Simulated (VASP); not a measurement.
# Sc: structure and properties in VASP

Aim: relax Sc with PBEsol, compute its properties on that cell and hold them against experiment. The steps: full relaxation (PBEsol), second relaxation, density, ELF and potential (PBEsol), bands along the symmetry lines (PBEsol), total and projected DOS (PBEsol) and vibrations at Γ (PBEsol). The start is a cell from a database of measured crystal structures.

Main program and level: VASP 6.6.1; PBEsol; plane waves and PAW (Sc_sv).

Experimental background.

For Sc, hcp (literature value), “Electronic structure investigation of the cubic inverse perovskite Sc3AlN” (2011, arxiv:1112.2697) quotes earlier work: lattice constant a (hexagonal a) 3.31 Å [Literature experimental value used as calculation input; sample form not stated].

## (1) Set-up

Before any relaxation, the start is as follows. Symmetry: P6_3/mmc, No. 194, hexagonal system. The conventional cell has a = 3.309 Å, b = 3.309 Å, c = 5.273 Å, α = 90.00°, β = 90.00°, γ = 120.00°. Nearest to Sc lie 12 Sc at 3.26 to 3.31 Å.

## (2) Full relaxation (PBEsol)

The start need not lie at this functional's minimum. ISIF = 3 frees volume, shape and positions, and EDIFFG sets the threshold on forces and stress at which the search stops. PBEsol restores the gradient expansion of exchange and is tuned for the cells of solids.

The input, INCAR:

```
SYSTEM = Sc
PREC = Accurate
ENCUT = 400
EDIFF = 1E-06
NELM = 100
ISMEAR = 1
SIGMA = 0.2
LREAL = .FALSE.
ALGO = Normal
GGA = PS
NBANDS = 17
LASPH = .TRUE.
LORBIT = 11
LWAVE = .FALSE.
LCHARG = .FALSE.
KPAR = 2
IBRION = 2
NSW = 60
ISIF = 3
EDIFFG = -0.01
```

The input, POSCAR:

```
Sc
1.0
    3.3090000000      0.0000000000      0.0000000000
   -1.6545000000      2.8656780611      0.0000000000
    0.0000000000      0.0000000000      5.2733000000
Sc
2
Direct
    0.3333333333      0.6666666667      0.2500000000
    0.6666666667      0.3333333333      0.7500000000
```

The input, KPOINTS:

```
Automatic mesh
0
Gamma
9 9 5
0 0 0
```

Potentials, in the order of the species: Sc_sv (PBE family, release 64).

On the command line:

```bash
mpirun -np 2 vasp_std
```

The program printed:

```text
[banner, memory and clock lines left out]
running    2 mpi-ranks, on    1 nodes
 distrk:  each k-point on    1 cores,    2 groups
 distr:  one band on    1 cores,    1 groups

 POSCAR found type information on POSCAR Sc
 POSCAR found :  1 types and       2 ions
|                                                                             |
|               ----> ADVICE to this user running VASP <----                  |
|                                                                             |
|     You enforced a specific xc type in the INCAR file but a different       |
|     [... a line on the potential file left out ...]
|     I HOPE YOU KNOW WHAT YOU ARE DOING!                                     |
|                                                                             |

 LDA part: xc-table for (Slater+PW92), standard interpolation
 POSCAR, INCAR and KPOINTS ok, starting setup
 FFT: planning ... GRIDC
 FFT: planning ... GRID_SOFT
 FFT: planning ... GRID
 WAVECAR not read
 entering main loop
       N       E                     dE             d eps       ncg     rms          rms(c)
DAV:   1     0.324318478362E+03    0.32432E+03   -0.98456E+03  1240   0.113E+03
DAV:   2     0.295991922748E+01   -0.32136E+03   -0.31568E+03  1552   0.558E+02
DAV:   3    -0.144884897418E+02   -0.17448E+02   -0.17011E+02  2037   0.145E+02
DAV:   4    -0.147778374882E+02   -0.28935E+00   -0.28697E+00  1774   0.174E+01
DAV:   5    -0.147836437520E+02   -0.58063E-02   -0.58052E-02  2095   0.243E+00    0.782E+00
DAV:   6    -0.133747655261E+02    0.14089E+01   -0.32250E+00  1599   0.205E+01    0.229E+00
DAV:   7    -0.131957808379E+02    0.17898E+00   -0.80383E-01  1636   0.918E+00    0.884E-01
DAV:   8    -0.131843193995E+02    0.11461E-01   -0.37218E-02  1657   0.253E+00    0.278E-01
DAV:   9    -0.131822205152E+02    0.20989E-02   -0.11269E-02  1678   0.111E+00    0.209E-02
DAV:  10    -0.131822396139E+02   -0.19099E-04   -0.12341E-04  1906   0.156E-01    0.871E-03
DAV:  11    -0.131822370784E+02    0.25355E-05   -0.45759E-06  1478   0.190E-02    0.283E-03
DAV:  12    -0.131822385563E+02   -0.14779E-05   -0.10167E-06  1266   0.122E-02    0.903E-04
DAV:  13    -0.131822384532E+02    0.10311E-06   -0.81688E-08   943   0.484E-03
   1 F= -.13182238E+02 E0= -.13180275E+02  d E =-.131822E+02
 curvature:   0.00 expect dE= 0.000E+00 dE for cont linesearch  0.000E+00
 trial: gam= 0.00000 g(F)=  0.211E-47 g(S)=  0.640E-01 ort = 0.000E+00 (trialstep = 0.100E+01)
 search vector abs. value=  0.640E-01
 bond charge predicted
       N       E                     dE             d eps       ncg     rms          rms(c)
DAV:   1    -0.141354475702E+02   -0.95321E+00   -0.27826E+01  1512   0.764E+01    0.671E+00
DAV:   2    -0.133036249574E+02    0.83182E+00   -0.21953E+00  1554   0.188E+01    0.212E+00
DAV:   3    -0.132128120766E+02    0.90813E-01   -0.43549E-01  1684   0.776E+00    0.923E-01
DAV:   4    -0.132106516020E+02    0.21605E-02   -0.21614E-02  1958   0.181E+00    0.210E-01
DAV:   5    -0.132099425070E+02    0.70909E-03   -0.46079E-03  1718   0.834E-01    0.280E-02
DAV:   6    -0.132099415889E+02    0.91807E-06   -0.14327E-04  2052   0.177E-01    0.707E-03
DAV:   7    -0.132099420692E+02   -0.48031E-06   -0.52508E-06  1718   0.293E-02
   2 F= -.13209942E+02 E0= -.13207796E+02  d E =-.277036E-01
[...]
3 F= -.13210614E+02 E0= -.13208477E+02  d E =-.283754E-01
[...]
4 F= -.13211902E+02 E0= -.13209685E+02  d E =-.128784E-02
 trial-energy change:   -0.001288  1 .order   -0.001289   -0.001787   -0.000790
 step:   1.7466(harm=  1.7466)  dis= 0.00000  next Energy=   -13.212216 (dE=-0.160E-02)
 bond charge predicted
       N       E                     dE             d eps       ncg     rms          rms(c)
DAV:   1    -0.132142673745E+02   -0.23660E-02   -0.25792E-01  1282   0.100E+01    0.361E-01
DAV:   2    -0.132133116034E+02    0.95577E-03   -0.18419E-02  1818   0.198E+00    0.219E-01
DAV:   3    -0.132122247777E+02    0.10868E-02   -0.32243E-03  2245   0.746E-01    0.371E-02
DAV:   4    -0.132122061922E+02    0.18585E-04   -0.20285E-04  1835   0.198E-01    0.187E-02
DAV:   5    -0.132122036734E+02    0.25189E-05   -0.82019E-06  1555   0.452E-02    0.660E-03
DAV:   6    -0.132122039671E+02   -0.29373E-06   -0.92495E-07   858   0.157E-02
   5 F= -.13212204E+02 E0= -.13209942E+02  d E =-.159012E-02
 curvature:  -0.90 expect dE=-0.103E-06 dE for cont linesearch -0.925E-07
 trial: gam= 0.00000 g(F)=  0.561E-47 g(S)=  0.115E-06 ort =-0.139E-04 (trialstep = 0.113E+01)
 search vector abs. value=  0.115E-06
 reached required accuracy - stopping structural energy minimisation
```

The job ended after 16 s (2 MPI ranks of Intel Xeon 6975P-C (Granite Rapids), shared host; peak memory 0.29 GiB).

Lines that name or quote the potential files are left out of all logs, and their timing lines are given in words.

Parts of OUTCAR (step 2):

```text
ion  position               nearest neighbor table
   1  0.333  0.667  0.250-   2 3.26   2 3.26   2 3.26   2 3.26   2 3.26   2 3.26
   2  0.667  0.333  0.750-   1 3.26   1 3.26   1 3.26   1 3.26   1 3.26   1 3.26

  LATTYP: Found a hexagonal cell.
 ALAT       =     3.3090000000
 C/A-ratio  =     1.5936234512

 Subroutine GETGRP returns: Found 24 space group operations
 (whereof 12 operations were pure point group operations)

The static configuration has the point symmetry D_3d.
 The point group associated with its full space group is D_6h.

 Found     36 irreducible k-points:

   k-points           NKPTS =     36   k-points in BZ     NKDIM =     36   number of bands    NBANDS=     17

   dimension x,y,z NGX =    24 NGY =   24 NGZ =   36
   dimension x,y,z NGXF=    48 NGYF=   48 NGZF=   72

   ENCUT  =  400.0 eV  29.40 Ry    5.42 a.u.   5.40  5.40  8.60*2*pi/ulx,y,z

   NELECT =      22.0000    total number of electrons

 k-points in reciprocal lattice and weights: Automatic mesh
   0.00000000  0.00000000  0.00000000       0.002
   0.11111111 -0.00000000  0.00000000       0.015
   0.22222222  0.00000000  0.00000000       0.015
   0.33333333  0.00000000  0.00000000       0.015
   0.44444444  0.00000000  0.00000000       0.015
   0.11111111  0.11111111  0.00000000       0.015
   0.22222222  0.11111111  0.00000000       0.030
   0.33333333  0.11111111  0.00000000       0.030
   0.44444444  0.11111111  0.00000000       0.015
[...]
0.33333333  0.22222222  0.40000000       0.059
   0.33333333  0.33333333  0.40000000       0.010

 average (electrostatic) potential at core
       1 -46.7272       2 -46.7272

 E-fermi :   3.8192

 k-point     1 :       0.0000    0.0000    0.0000
  band No.  band energies     occupation
    ...
      6     -23.7685      2.00000
      7     -23.7685      2.00000
      8     -23.7345      2.00000
      9      -1.3957      2.00000
     10       2.1180      2.00000
     11       4.5588     -0.00000
     12       5.4475     -0.00000
     13       5.4475     -0.00000
     14       5.7452     -0.00000
     15       5.9305     -0.00000
    ...

 k-point     2 :       0.1111   -0.0000    0.0000
  band No.  band energies     occupation
    ...
      6     -23.8051      2.00000
      7     -23.7728      2.00000
      8     -23.7434      2.00000
      9      -1.1188      2.00000
     10       2.3436      2.00000
     11       4.3007     -0.00346
     12       5.0278     -0.00000
     13       5.6520     -0.00000
     14       5.7536     -0.00000
     15       6.0037     -0.00000
    ...

 k-point     3 :       0.2222    0.0000    0.0000
  band No.  band energies     occupation
    ...
      7     -23.7851      2.00000
      8     -23.7703      2.00000
      9      -0.3395      2.00000
     10       2.8657      2.00000
     11       3.7955      1.19890
     12       4.3873     -0.00044
     13       5.4280     -0.00000
     14       5.6731     -0.00000
     15       5.6924     -0.00000
     16       6.2276     -0.00000
    ...

  Total       -0.0005881     -0.0005881      0.0020180      0.0000000      0.0000000     -0.0000000
  in kB       -0.0199212     -0.0199212      0.0683513      0.0000000      0.0000000     -0.0000000
  external PRESSURE =       0.0095030 kB  Pullay stress =       0.0000000 kB

  energy-cutoff  :      400.00
  volume of cell :       47.30
      direct lattice vectors                 reciprocal lattice vectors
     3.276556312 -0.000000000 -0.000000000     0.305198478  0.176206424  0.000000000
    -1.638278156  2.837581003  0.000000000     0.000000000  0.352412847  0.000000000
     0.000000000  0.000000000  5.087611535     0.000000000  0.000000000  0.196555887

 POSITION                                       TOTAL-FORCE (eV/Angst)
 -----------------------------------------------------------------------------------
     -0.00000      1.89172      1.27190         0.000000     -0.000000      0.000000
      1.63828      0.94586      3.81571        -0.000000      0.000000     -0.000000
 -----------------------------------------------------------------------------------
    total drift:                               -0.000000      0.000000     -0.000000

  FREE ENERGIE OF THE ION-ELECTRON SYSTEM (eV)
  ---------------------------------------------------
  free  energy   TOTEN  =       -13.2122039671 eV

  energy  without entropy=      -13.2054167548  energy(sigma->0) =      -13.20994156

 reached required accuracy - stopping structural energy minimisation

 total charge
# of ion       s       p       d       tot
------------------------------------------
    1        2.285   6.109   1.031   9.425
    2        2.285   6.109   1.031   9.425
--------------------------------------------------
tot          4.569  12.219   2.062  18.851

[... 3 further parts left out ...]
```

CONTCAR:

```
Sc
   1.00000000000000
     3.2765563120449199   -0.0000000000000000   -0.0000000000000000
    -1.6382781560224600    2.8375810031391260    0.0000000000000000
     0.0000000000000000    0.0000000000000000    5.0876115348986835
  Sc
     2
Direct
     0.3333333332999970    0.6666666667000030    0.2500000000000000
     0.6666666667000030    0.3333333332999970    0.7500000000000000
```

The k-mesh is coarse for a metal. The PAW data sets were made with PBE, which is usual practice but a small mismatch for other functionals. The run keeps the 24 symmetry operations of its start, so it cannot find a distortion of lower symmetry.

The steps of the relaxation:

| step | energy less that of the first step (eV) | largest force (eV/Å) | pressure (GPa) | volume (Å³) |
| --- | --- | --- | --- | --- |
| 1 | 0.0000 | 0.0000 | -2.90 | 50.00 |
| 2 | -0.0277 | 0.0000 | 0.66 | 46.80 |
| 3 | -0.0284 | 0.0000 | 0.15 | 47.20 |
| 4 | -0.0297 | 0.0000 | 0.07 | 47.26 |
| 5 | -0.0300 | 0.0000 | 0.00 | 47.30 |

| conventional cell, symmetrised | before | after | change |
| --- | --- | --- | --- |
| a (Å) | 3.309 | 3.277 | -1.0 % |
| b (Å) | 3.309 | 3.277 | -1.0 % |
| c (Å) | 5.273 | 5.088 | -3.5 % |
| volume (Å³/atom) | 25.00 | 23.65 | -5.4 % |

Final coordinates:

```
Sc
1.0
     3.27656    0.00000    0.00000
    -1.63828    2.83758    0.00000
     0.00000    0.00000    5.08761
Sc
2
Direct
  0.33333 0.66667 0.25000
  0.66667 0.33333 0.75000
```

Numbers from this step:

```yaml
electrons: 22
bands: 17
irreducible_k_points: 36
symmetry_operations: 24
free_energy_toten: -13.21 eV
energy_at_zero_smearing: -13.21 eV
fermi_energy: 3.819 eV
pressure: 9.50e-4 GPa
metallic: yes
scf_cycles_over_all_ionic_steps: 38
```

It ends with forces that vanish by symmetry and a pressure of 0.00 GPa. The volume lies -5.4 % from that of the database's start, which holds the thermal and zero-point expansion of its experiment.

## (3) Second relaxation

The basis stayed that of the start cell while the cell moved. A rerun from the cell reached resets it; the error of the finite cutoff stays.

INCAR is that of step 2.

The input, POSCAR:

```
Sc
1.0
    3.2765563120      0.0000000000      0.0000000000
   -1.6382781560      2.8375810031      0.0000000000
    0.0000000000      0.0000000000      5.0876115349
Sc
2
Direct
    0.3333333333      0.6666666667      0.2500000000
    0.6666666667      0.3333333333      0.7500000000
```

KPOINTS is that of step 2.

On the command line:

```bash
mpirun -np 2 vasp_std
```

The program printed:

```text
[banner, memory and clock lines left out]
running    2 mpi-ranks, on    1 nodes
 distrk:  each k-point on    1 cores,    2 groups
 distr:  one band on    1 cores,    1 groups

 POSCAR found type information on POSCAR Sc
 POSCAR found :  1 types and       2 ions
 [... a notice as in an earlier step ...]

 LDA part: xc-table for (Slater+PW92), standard interpolation
 POSCAR, INCAR and KPOINTS ok, starting setup
 FFT: planning ... GRIDC
 FFT: planning ... GRID_SOFT
 FFT: planning ... GRID
 WAVECAR not read
 entering main loop
       N       E                     dE             d eps       ncg     rms          rms(c)
DAV:   1     0.306793465435E+03    0.30679E+03   -0.10072E+04  1240   0.113E+03
DAV:   2     0.112108703420E+01   -0.30567E+03   -0.30034E+03  1520   0.556E+02
DAV:   3    -0.144370815718E+02   -0.15558E+02   -0.15023E+02  1993   0.142E+02
DAV:   5    -0.147028338218E+02   -0.28302E-02   -0.28300E-02  2080   0.191E+00    0.824E+00
DAV:   6    -0.133975677384E+02    0.13053E+01   -0.29368E+00  1587   0.199E+01    0.246E+00
DAV:   7    -0.132233873860E+02    0.17418E+00   -0.75307E-01  1644   0.914E+00    0.838E-01
DAV:   8    -0.132119461662E+02    0.11441E-01   -0.28874E-02  1631   0.226E+00    0.251E-01
DAV:   9    -0.132104410651E+02    0.15051E-02   -0.78328E-03  1686   0.950E-01    0.189E-02
DAV:  10    -0.132104562855E+02   -0.15220E-04   -0.93852E-05  1921   0.133E-01    0.771E-03
DAV:  11    -0.132104535055E+02    0.27799E-05   -0.27502E-06  1486   0.179E-02    0.233E-03
DAV:  12    -0.132104549578E+02   -0.14522E-05   -0.60624E-07  1159   0.111E-02    0.921E-04
DAV:  13    -0.132104547865E+02    0.17132E-06   -0.93138E-08   967   0.501E-03
   1 F= -.13210455E+02 E0= -.13208192E+02  d E =-.132105E+02
 curvature:   0.00 expect dE= 0.000E+00 dE for cont linesearch  0.000E+00
 trial: gam= 0.00000 g(F)=  0.413E-48 g(S)=  0.580E-05 ort = 0.000E+00 (trialstep = 0.100E+01)
 search vector abs. value=  0.580E-05
 reached required accuracy - stopping structural energy minimisation
```

Run time: 5.2 s. Hardware: 2 MPI ranks; peak memory 0.28 GiB.

Parts of OUTCAR (step 3):

```text
  LATTYP: Found a hexagonal cell.
 ALAT       =     3.2765563120
 C/A-ratio  =     1.5527312979

 Found     36 irreducible k-points:

   ENCUT  =  400.0 eV  29.40 Ry    5.42 a.u.   5.34  5.34  8.30*2*pi/ulx,y,z

   NELECT =      22.0000    total number of electrons

 E-fermi :   3.8193

 k-point     1 :       0.0000    0.0000    0.0000
  band No.  band energies     occupation
    ...
      6     -23.7685      2.00000
      7     -23.7685      2.00000
      8     -23.7346      2.00000
      9      -1.3956      2.00000
     10       2.1181      2.00000
     11       4.5589     -0.00000
     12       5.4476     -0.00000
     13       5.4476     -0.00000
     14       5.7453     -0.00000
     15       5.9307     -0.00000
    ...

 k-point     2 :       0.1111    0.0000    0.0000
  band No.  band energies     occupation
    ...
      6     -23.8051      2.00000
      7     -23.7728      2.00000
      8     -23.7436      2.00000
      9      -1.1187      2.00000
     10       2.3436      2.00000
     11       4.3007     -0.00347
     12       5.0279     -0.00000
     13       5.6521     -0.00000
     14       5.7538     -0.00000
     15       6.0038     -0.00000
    ...

  Total       -0.0085783     -0.0085783     -0.0096674      0.0000000      0.0000000      0.0000000
  in kB       -0.2905562     -0.2905562     -0.3274460      0.0000000      0.0000000      0.0000000
  external PRESSURE =      -0.3028528 kB  Pullay stress =       0.0000000 kB

  energy-cutoff  :      400.00
  volume of cell :       47.30
      direct lattice vectors                 reciprocal lattice vectors
     3.276556312  0.000000000  0.000000000     0.305198478  0.176206424  0.000000000
    -1.638278156  2.837581003  0.000000000     0.000000000  0.352412847  0.000000000
     0.000000000  0.000000000  5.087611535     0.000000000  0.000000000  0.196555887

 POSITION                                       TOTAL-FORCE (eV/Angst)
 -----------------------------------------------------------------------------------
     -0.00000      1.89172      1.27190        -0.000000     -0.000000      0.000000
      1.63828      0.94586      3.81571         0.000000      0.000000      0.000000
 -----------------------------------------------------------------------------------
    total drift:                               -0.000000      0.000000     -0.000000

  FREE ENERGIE OF THE ION-ELECTRON SYSTEM (eV)
  ---------------------------------------------------
  free  energy   TOTEN  =       -13.2104547865 eV

  energy  without entropy=      -13.2036658268  energy(sigma->0) =      -13.20819180

 total charge
# of ion       s       p       d       tot
------------------------------------------
    1        2.285   6.110   1.031   9.425
    2        2.285   6.110   1.031   9.425
--------------------------------------------------
tot          4.569  12.219   2.062  18.851

[... 5 parts as in an earlier step ...]

[... 7 further parts left out ...]
```

CONTCAR:

```
Sc
   1.00000000000000
     3.2765563119999999    0.0000000000000000    0.0000000000000000
    -1.6382781559999999    2.8375810030999999    0.0000000000000000
     0.0000000000000000    0.0000000000000000    5.0876115348999997
  Sc
     2
Direct
     0.3333333332999970    0.6666666667000030    0.2500000000000000
     0.6666666667000030    0.3333333332999970    0.7500000000000000
```

Little changed from the start: no atom moved by 0.005 Å and no cell edge by 0.1 %.

This step gave:

```
pressure                        : -0.03029 GPa
SCF cycles over all ionic steps : 13
```

It ends with forces that vanish by symmetry and a pressure of -0.03 GPa. The volume moved by under 0.01 %: the run met its threshold at the first step.

[end of part 1 of 3]

[Lines on the potential files, build, host, timing and source positions are cut from VASP's logs without a mark.]

[Logs are printed without paths, hosts, clocks, repeated set-up lines and the standing remarks that a program may print on its own settings, such as how far it seeks lower states.]

[Hosts, paths, dates, database ids (printed as entryN), source tags and the programs' standing remarks are cut or masked in the printed files.]

[A measured line is paired with the nearest computed mode of its activity, which favours agreement.]

[In band tables of VASP the shares of atoms and orbitals are scaled to a sum of 1 inside the atoms' spheres.]
